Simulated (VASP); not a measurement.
# Be3N2 (R3m) in VASP: further runs

Be3N2 is run at these levels: PBEsol; tasks: single point, relaxation of volume and atoms at fixed shape.

Everything below comes from runs of VASP 6.6.1. Logs are shortened: lines on timing, memory, paths and dates and some standing lists are left out, and cuts for length are marked.

### 1 The cell of the first run

It takes space group R3m (No. 160, trigonal). Conventional cell: a = 2.834 Å, b = 2.834 Å, c = 14.570 Å, α = 90.00°, β = 90.00°, γ = 120.00°. Be (site symmetry 3m) has 4 N at 1.65 to 2.20 Å and 3 Be at 2.23 Å within 2.3 Å. Within 2.3 Å of Be (site symmetry 3m) lie 4 N at 1.65 to 1.84 Å and 3 Be at 2.24 Å. Within 2.3 Å of Be (site symmetry 3m) lie 4 N at 1.68 to 1.77 Å and 6 Be at 2.23 to 2.24 Å. Within 2.2 Å of N (site symmetry 3m) lie 5 Be at 1.65 to 1.68 Å. N (site symmetry 3m) has 7 Be at 1.77 to 2.20 Å within 2.4 Å.

### 2 Single point, PBEsol

INCAR

```
SYSTEM = Be3N2
  PREC = Accurate
  ENCUT = 600
  EDIFF = 1E-6
  ISMEAR = 0
  SIGMA = 0.01
  LREAL = .False.
  LASPH = .True.
  NELM = 120
  ALGO = Normal
  ISIF = 2
  LWAVE = .False.
  LCHARG = .False.
  GGA = PS
  NBANDS = 16
  GGA_COMPAT = .False.
```

KPOINTS

```
Automatic mesh
0
Gamma
  8 8 8
  0 0 0
```

POSCAR

```
Be3N2
1.0
    1.4170505772      0.8181345322      4.8567752045
   -1.4170505772      0.8181345322      4.8567752045
    0.0000000000     -1.6362690644      4.8567752045
Be N
3 2
Direct
    0.1409566834      0.1409566834      0.1409566834
    0.6823765468      0.6823765468      0.6823765468
    0.9111262361      0.9111262361      0.9111262361
    0.7958328251      0.7958328251      0.7958328251
    0.2916087085      0.2916087085      0.2916087085
```

Potentials or basis: VASP PAW PBE potentials, release 64 (Be, N).

Started as:

```
$ cat potpaw_PBE.64/Be/POTCAR potpaw_PBE.64/N/POTCAR > POTCAR
$ mpirun -np 1 vasp_std > vasp.out
```

OUTCAR:

```text
SYSTEM = Be3N2
   PREC = Accurate
   ENCUT = 600
   EDIFF = 1E-6
   ISMEAR = 0
   LREAL = .False.
   LASPH = .True.
   NELM = 120
   ISIF = 2
   GGA = PS

 ion  position               nearest neighbor table
   1  0.141  0.141  0.141-   4 1.65   4 1.65   4 1.65   3 2.23   3 2.23   3 2.23
   2  0.682  0.682  0.682-   4 1.65   5 1.84   5 1.84   5 1.84   3 2.24   3 2.24   3 2.24
   3  0.911  0.911  0.911-   4 1.68   5 1.77   5 1.77   5 1.77   1 2.23   1 2.23   1 2.23   2 2.24
                             2 2.24   2 2.24
   4  0.796  0.796  0.796-   1 1.65   1 1.65   1 1.65   2 1.65   3 1.68
   5  0.292  0.292  0.292-   3 1.77   3 1.77   3 1.77   2 1.84   2 1.84   2 1.84

  LATTYP: Found a trigonal (rhomboedric) cell.
 ALAT       =     5.1250016427
 COS(alpha) =     0.8470981710

  Lattice vectors:

 A1 = (   1.4170505772,   0.8181345322,   4.8567752045)
 A2 = (  -1.4170505772,   0.8181345322,   4.8567752045)
 A3 = (   0.0000000000,  -1.6362690644,   4.8567752045)

Analysis of symmetry for initial positions (statically):
=====================================================================
 Subroutine PRICEL returns:
 Original cell was already a primitive cell.

 Routine SETGRP: Setting up the symmetry group for a
 trigonal (rhombohedral) supercell.

 Subroutine GETGRP returns: Found  6 space group operations
 (whereof  6 operations were pure point group operations)
 out of a pool of 12 trial point group operations.

The static configuration has the point symmetry C_3v.

Analysis of symmetry for dynamics (positions and initial velocities):
=====================================================================
 Subroutine PRICEL returns:
 Original cell was already a primitive cell.

 Routine SETGRP: Setting up the symmetry group for a
 trigonal (rhombohedral) supercell.

 Subroutine GETGRP returns: Found  6 space group operations
 (whereof  6 operations were pure point group operations)
 out of a pool of 12 trial point group operations.

The dynamic configuration has the point symmetry C_3v.

 Subroutine INISYM returns: Found  6 space group operations
 (whereof  6 operations are pure point group operations),
 and found     1 'primitive' translations

----------------------------------------------------------------------------------------

                                     Primitive cell

  volume of cell :      33.7839

  direct lattice vectors                    reciprocal lattice vectors
     1.417050577  0.818134532  4.856775204     0.352845557  0.203715477  0.068632646
    -1.417050577  0.818134532  4.856775204    -0.352845557  0.203715477  0.068632646
     0.000000000 -1.636269064  4.856775204     0.000000000 -0.407430954  0.068632646

  length of vectors
     5.125001643  5.125001643  5.125001643     0.413171179  0.413171179  0.413171179

  position of ions in fractional coordinates (direct lattice)
     0.140956683  0.140956683  0.140956683
     0.682376547  0.682376547  0.682376547
     0.911126236  0.911126236  0.911126236
     0.795832825  0.795832825  0.795832825
     0.291608709  0.291608709  0.291608709

  ion indices of the primitive-cell ions
   primitive index   ion index
                 1           1
                 2           2
                 3           3
                 4           4
                 5           5

----------------------------------------------------------------------------------------

 KPOINTS: Automatic mesh

Automatic generation of k-mesh.
 Grid dimensions read from file:
 generate k-points for:    8    8    8

 Generating k-lattice:

  Cartesian coordinates                     Fractional coordinates (reciprocal lattice)
     0.044105695  0.025464435  0.008579081     0.125000000  0.000000000  0.000000000
    -0.044105695  0.025464435  0.008579081     0.000000000  0.125000000  0.000000000
     0.000000000 -0.050928869  0.008579081     0.000000000  0.000000000  0.125000000

  Length of vectors
     0.051646397  0.051646397  0.051646397

  Shift w.r.t. Gamma in fractional coordinates (k-lattice)
     0.000000000  0.000000000  0.000000000

 Subroutine IBZKPT returns following result:
 ===========================================

 Found     65 irreducible k-points:

 Following reciprocal coordinates:
            Coordinates               Weight
  0.000000  0.000000  0.000000      1.000000
  0.125000 -0.000000  0.000000      6.000000
  0.250000 -0.000000  0.000000      6.000000
  0.375000 -0.000000  0.000000      6.000000
  0.500000 -0.000000  0.000000      3.000000
  0.125000  0.125000  0.000000      6.000000
[... 16 lines left out ...]
  0.250000  0.125000  0.125000      6.000000
  0.375000  0.125000  0.125000      6.000000
 [... further k-points ...]
   k-points           NKPTS =     65   k-points in BZ     NKDIM =     65   number of bands    NBANDS=     16
   number of dos      NEDOS =    301   number of ions     NIONS =      5
   total plane-waves  NPLWV =  74088
   dimension x,y,z NGX =    42 NGY =   42 NGZ =   42
   dimension x,y,z NGXF=    84 NGYF=   84 NGZF=   84
   ions per type =               3   2
   NGX,Y,Z   is equivalent  to a cutoff of  13.62, 13.62, 13.62 a.u.
   NGXF,Y,Z  is equivalent  to a cutoff of  27.25, 27.25, 27.25 a.u.
 SYSTEM =  Be3N2
   PREC   = accura    normal or accurate (medium, high low for compatibility)
   ISTART =      0    job   : 0-new  1-cont  2-samecut
   ICHARG =      2    charge: 1-file 2-atom 10-const
   ISPIN  =      1    spin polarized calculation?
   LNONCOLLINEAR =      F non collinear calculations
   LSORBIT =      F    spin-orbit coupling
   LASPH  =      T    aspherical Exc in radial PAW
   ENCUT  =  600.0 eV  44.10 Ry    6.64 a.u.  10.24 10.24 10.24*2*pi/ulx,y,z
   NELM   =    120;   NELMIN=  2; NELMDL= -5     # of ELM steps
   EDIFF  = 0.1E-05   stopping-criterion for ELM
   LREAL  =      F    real-space projection
   EDIFFG = 0.1E-04   stopping-criterion for IOM
   NSW    =      0    number of steps for IOM
   IBRION =     -1    ionic relax: 0-MD 1-quasi-New 2-CG
   NFREE  =      0    steps in history (QN), initial steepest desc. (CG)
   ISIF   =      2    stress and relaxation
   ISYM   =      2    0-nonsym 1-usesym 2-fastsym
   POTIM  = 0.5000    time-step for ionic-motion
   TEBEG  =    0.0;   TEEND  =   0.0 temperature during run
   PSTRESS=    0.0 pullay stress
   NELECT =      16.0000    total number of electrons
   NUPDOWN=      -1.0000    fix difference up-down
   EMIN   =  10.00;   EMAX   =-10.00  energy-range for DOS
   EFERMI =   0.00;   METHOD = LEGACY
   ISMEAR =     0;   SIGMA  =   0.01  broadening in eV -4-tet -1-fermi 0-gaus
   EFERMI_NEDOS =   21; number of points for ismear=-14 and -15
   IALGO  =     38    algorithm
   IMIX   =      4    mixing-type and parameters
     AMIX     =   0.40;   BMIX     =  1.00
     AMIX_MAG =   1.60;   BMIX_MAG =  1.00
  volume/ion in A,a.u.               =       6.76        45.60
  Fermi-wavevector in a.u.,A,eV,Ry     =   1.276081  2.411444 22.155506  1.628384
  Thomas-Fermi vector in A             =   2.408758
   LORBIT       =      0    0 simple, 1 ext, 2 COOP (PROOUT), +10 PAW based schemes
   GGA     = PS    functional components
   LHFCALC =     F    Hartree Fock is set to
   AEXX    =    0.0000 exact exchange contribution
   IVDW    =     0    specifies the selected vdW correction
   LEPSILON=     F    determine dielectric tensor
   LRPA    =     F    only Hartree local field effects (RPA)
 non-spin polarized calculation
 Gauss-broadening in eV      SIGMA  =   0.01
  energy-cutoff  :      600.00
  volume of cell :       33.78
 maximum number of plane-waves:      1140
 NGX is ok and might be reduce to    42
   NGX = 21   NGY = 21   NGZ = 21

 number of electron      15.9999999 magnetization

 Free energy of the ion-electron system (eV)
  ---------------------------------------------------
  ext. energy  EPLUGINS =         0.00000000
  ---------------------------------------------------
  free energy    TOTEN  =       -34.70835587 eV

  energy without entropy =      -34.70835587  energy(sigma->0) =      -34.70835587

 E-fermi :   6.0401     XC(G=0): -11.5566

 val. band max:        5.9399913761   @ k =   0.0000   0.0000   0.0000
 cond. band min:       8.5787174196   @ k =   0.5000   0.5000   0.0000
 fundamental gap:      2.6387260435
 Fermi energy:         6.0400850189

 k-point     1 :       0.0000    0.0000    0.0000
  band No.  band energies     occupation
      1     -10.5360      2.00000
      2      -8.3065      2.00000
      3      -1.7460      2.00000
      4       4.7423      2.00000
      5       4.7423      2.00000
      6       5.4801      2.00000
[... 8 lines left out ...]
     15      17.5465      0.00000
     16      18.4020      0.00000

 k-point     2 :       0.1250   -0.0000    0.0000
  band No.  band energies     occupation
      1     -10.3081      2.00000
      2      -8.1752      2.00000
      3      -1.4546      2.00000
      4       3.6817      2.00000
      5       4.4008      2.00000
      6       4.9303      2.00000
[... 8 lines left out ...]
     15      18.2690      0.00000
     16      19.7212      0.00000

 k-point     3 :       0.2500   -0.0000    0.0000
  band No.  band energies     occupation
      1      -9.6594      2.00000
      2      -7.8440      2.00000
      3      -0.6470      2.00000
      4       1.5769      2.00000
      5       3.0594      2.00000
      6       3.7051      2.00000
[... 8 lines left out ...]
     15      18.9368      0.00000
     16      19.4273      0.00000

 k-point     4 :       0.3750   -0.0000    0.0000
  band No.  band energies     occupation
      1      -8.7374      2.00000
      2      -7.5585      2.00000
      3      -0.6181      2.00000
      4       0.8863      2.00000
      5       1.4764      2.00000
      6       3.1329      2.00000
[... 8 lines left out ...]
     15      19.3192      0.00000
     16      19.4702      0.00000

 k-point     5 :       0.5000   -0.0000    0.0000
  band No.  band energies     occupation
      1      -8.0586      2.00000
      2      -7.6386      2.00000
      3      -1.3130      2.00000
      4       0.6881      2.00000
      5       2.1979      2.00000
      6       2.8145      2.00000
[... 8 lines left out ...]
     15      19.0332      0.00000
     16      19.0791      0.00000

 k-point     6 :       0.1250    0.1250    0.0000
  band No.  band energies     occupation
      1     -10.2927      2.00000
      2      -8.2111      2.00000
      3      -1.3791      2.00000
      4       3.7659      2.00000
      5       4.2933      2.00000
      6       4.6462      2.00000
[... 8 lines left out ...]
     15      18.2876      0.00000
     16      19.6412      0.00000
[... 267 lines left out ...]
 k-point    21 :       0.5000    0.5000    0.0000
  band No.  band energies     occupation
      1      -8.1490      2.00000
      2      -7.4710      2.00000
      3      -1.7901      2.00000
      4       0.2259      2.00000
      5       2.4076      2.00000
      6       2.4187      2.00000
[... 8 lines left out ...]
     15      21.0103      0.00000
     16      21.1633      0.00000

 k-point    22 :       0.1250    0.1250    0.1250
  band No.  band energies     occupation
      1     -10.4889      2.00000
      2      -8.4189      2.00000
      3      -1.5131      2.00000
      4       4.7669      2.00000
      5       4.7669      2.00000
      6       5.0960      2.00000
[... 8 lines left out ...]
     15      17.6012      0.00000
     16      18.3877      0.00000

 k-point    23 :       0.2500    0.1250    0.1250
  band No.  band energies     occupation
      1     -10.2319      2.00000
      2      -8.3457      2.00000
      3      -1.0939      2.00000
      4       3.5928      2.00000
      5       4.5297      2.00000
      6       4.6625      2.00000
[... 8 lines left out ...]
     15      18.3461      0.00000
     16      19.5036      0.00000

 k-point    24 :       0.3750    0.1250    0.1250
  band No.  band energies     occupation
      1      -9.5616      2.00000
      2      -8.0315      2.00000
      3      -0.3088      2.00000
      4       1.5774      2.00000
      5       3.1478      2.00000
      6       3.8012      2.00000
[... 8 lines left out ...]
     15      18.8546      0.00000
     16      19.0906      0.00000

 [... further k-points ...]
[... 5 lines left out ...]
  --------------------------------------------------------------------------------------
  -------------------------------------------------------------------------------------
  Total        0.1262976      0.1262976      0.0230150      0.0000000      0.0000000     -0.0000000
  in kB        5.9895782      5.9895782      1.0914730      0.0000000      0.0000000     -0.0000000
  external PRESSURE =       4.3568764 kB  Pullay stress =       0.0000000 kB

 VOLUME and BASIS-vectors are now :
 -----------------------------------------------------------------------------
  energy-cutoff  :      600.00
  volume of cell :       33.78
      direct lattice vectors                 reciprocal lattice vectors
     1.417050577  0.818134532  4.856775204     0.352845557  0.203715477  0.068632646
    -1.417050577  0.818134532  4.856775204    -0.352845557  0.203715477  0.068632646
     0.000000000 -1.636269064  4.856775204     0.000000000 -0.407430954  0.068632646

 POSITION                                       TOTAL-FORCE (eV/Angst)
 -----------------------------------------------------------------------------------
      0.00000      0.00000      2.05378         0.000000      0.000000      0.008437
      0.00000      0.00000      9.94245         0.000000      0.000000     -0.003044
      0.00000      0.00000     13.27541         0.000000      0.000000      0.005761
      0.00000      0.00000     11.59554         0.000000     -0.000000     -0.011750
      0.00000      0.00000      4.24883         0.000000      0.000000      0.000596
 -----------------------------------------------------------------------------------
    total drift:                               -0.000000     -0.000000     -0.000182

  FREE ENERGIE OF THE ION-ELECTRON SYSTEM (eV)
  ---------------------------------------------------
  free  energy   TOTEN  =       -34.7083558730 eV

  energy  without entropy=      -34.7083558730  energy(sigma->0) =      -34.70835587
```

It took 100 s on 1 thread of AMD EPYC 7R13 (Zen 3), shared host; peak memory 0.22 GiB.

Results:

```
Free energy            : -34.7084 eV
Pressure               : 0.4 GPa
Largest force          : 0.012 eV/Å
Band gap on the k mesh : 2.64 eV (least direct gap 3.71 eV)
```

Forces on the atoms (eV/Å):
```
Be   0.000  0.000  0.008
Be   0.000  0.000 -0.003
Be   0.000  0.000  0.006
N    0.000  0.000 -0.012
N    0.000  0.000  0.001
```

Levels at points of the mesh, in eV from the valence-band top:
| k point | band 6 | band 7 | band 8 | band 9 | band 10 | band 11 |
| --- | --- | --- | --- | --- | --- | --- |
| (0.00, 0.00, 0.00) | -0.46 | 0.00 | 0.00 | 6.01 | 7.79 | 8.29 |
| (0.50, 0.00, 0.00) | -3.13 | -3.02 | -2.12 | 5.41 | 6.54 | 10.27 |
| (0.50, 0.50, 0.00) | -3.52 | -1.35 | -1.07 | 2.64 | 7.61 | 8.83 |
| (0.50, 0.50, 0.50) | -0.98 | -0.35 | -0.35 | 6.95 | 8.78 | 9.07 |

Caveat: the PAW data sets were made with another functional, which shifts forces and pressure a little.

### 3 Relaxation of volume and atoms at fixed shape, PBEsol

This run uses another cell than the first one, of 6.80 Å³/atom.

INCAR

```
SYSTEM = Be3N2
ALGO = Normal
EDIFF = 1E-7
EDIFFG = -0.01
ENCUT = 600
GGA = PS
GGA_COMPAT = .False.
IBRION = 2
ISIF = 8
ISMEAR = 0
LASPH = .True.
LCHARG = .False.
LREAL = .False.
LWAVE = .False.
NELM = 120
NELMIN = 4
NSW = 80
PREC = Accurate
SIGMA = 0.01
```

KPOINTS

```
k-points
0
Gamma
  8 8 8
  0 0 0
```

POSCAR

```
Be3N2
1.0
    1.4198050000      0.8197247989      4.8662156667
   -1.4198050000      0.8197247989      4.8662156667
    0.0000000000     -1.6394495979      4.8662156667
Be N
3 2
Direct
    0.1409990000      0.1409990000      0.1409990000
    0.6823056667      0.6823056667      0.6823056667
    0.9111936667      0.9111936667      0.9111936667
    0.7958376667      0.7958376667      0.7958376667
    0.2915650000      0.2915650000      0.2915650000
```

Potentials or basis: VASP PAW PBE potentials, release 64 (Be, N).

Started as:

```
$ cat potpaw_PBE.64/Be/POTCAR potpaw_PBE.64/N/POTCAR > POTCAR
$ mpirun -np 1 vasp_std > vasp.out
```

Run time: 2.9 min. Hardware: 1 thread of AMD EPYC 7R13 (Zen 3), shared host; peak memory 0.24 GiB.

Results (log left out):

* Free energy: -34.7088 eV
* Relaxed volume: 6.77 Å³/atom
* Relaxed cell: a = 5.129 Å, b = 5.129 Å, c = 5.129 Å, α = 32.10°, β = 32.10°, γ = 32.10°
* Space group after relaxing (to 0.1 Å): R3m (No. 160)
* Energy gained by relaxing: 0.1 meV/atom
* Ionic steps: 3
* Pressure after relaxing: 0.0 GPa
* Largest force after relaxing: 0.007 eV/Å
* Band gap on the k mesh: 2.64 eV (least direct gap 3.71 eV)

Forces in eV/Å, atoms in the order of the input:
```
Be   0.000  0.000  0.004
Be   0.000  0.000 -0.007
Be   0.000  0.000  0.004
N    0.000  0.000 -0.003
N    0.000  0.000  0.002
```

Stress tensor (GPa, compression positive):
```
 0.15  0.00  0.00
 0.00  0.15  0.00
 0.00  0.00 -0.33
```

Step by step:
| step | energy change (eV) | largest force (eV/Å) | pressure (GPa) | volume (Å³) |
| --- | --- | --- | --- | --- |
| 1 | 0.0000 | 0.0390 | -0.84 | 33.98 |
| 2 | -0.0003 | 0.0248 | 0.31 | 33.81 |
| 3 | -0.0004 | 0.0070 | -0.01 | 33.85 |

Final structure:
```
Be N
1.0
     1.41803    0.81870    4.86013
    -1.41803    0.81870    4.86013
     0.00000   -1.63740    4.86013
Be N
3 2
Direct
  0.14099 0.14099 0.14099
  0.68240 0.68240 0.68240
  0.91112 0.91112 0.91112
  0.79582 0.79582 0.79582
  0.29158 0.29158 0.29158
```

Levels at points of the mesh, in eV from the valence-band top:
```
           k point  band 5  band 6  band 7  band 8  band 9  band 10  band 11  band 12
(0.00, 0.00, 0.00)   -1.20   -0.46    0.00    0.00    5.99     7.77     8.29     8.29
(0.50, 0.00, 0.00)   -3.74   -3.12   -3.01   -2.11    5.41     6.53    10.25    10.41
(0.50, 0.50, 0.00)   -3.53   -3.51   -1.35   -1.07    2.64     7.60     8.80     9.54
(0.50, 0.50, 0.50)   -0.97   -0.97   -0.35   -0.35    6.93     8.76     9.06     9.06
```

Caveat: the PAW data sets were made with another functional, which shifts forces and pressure a little. A k mesh can miss the band edges.
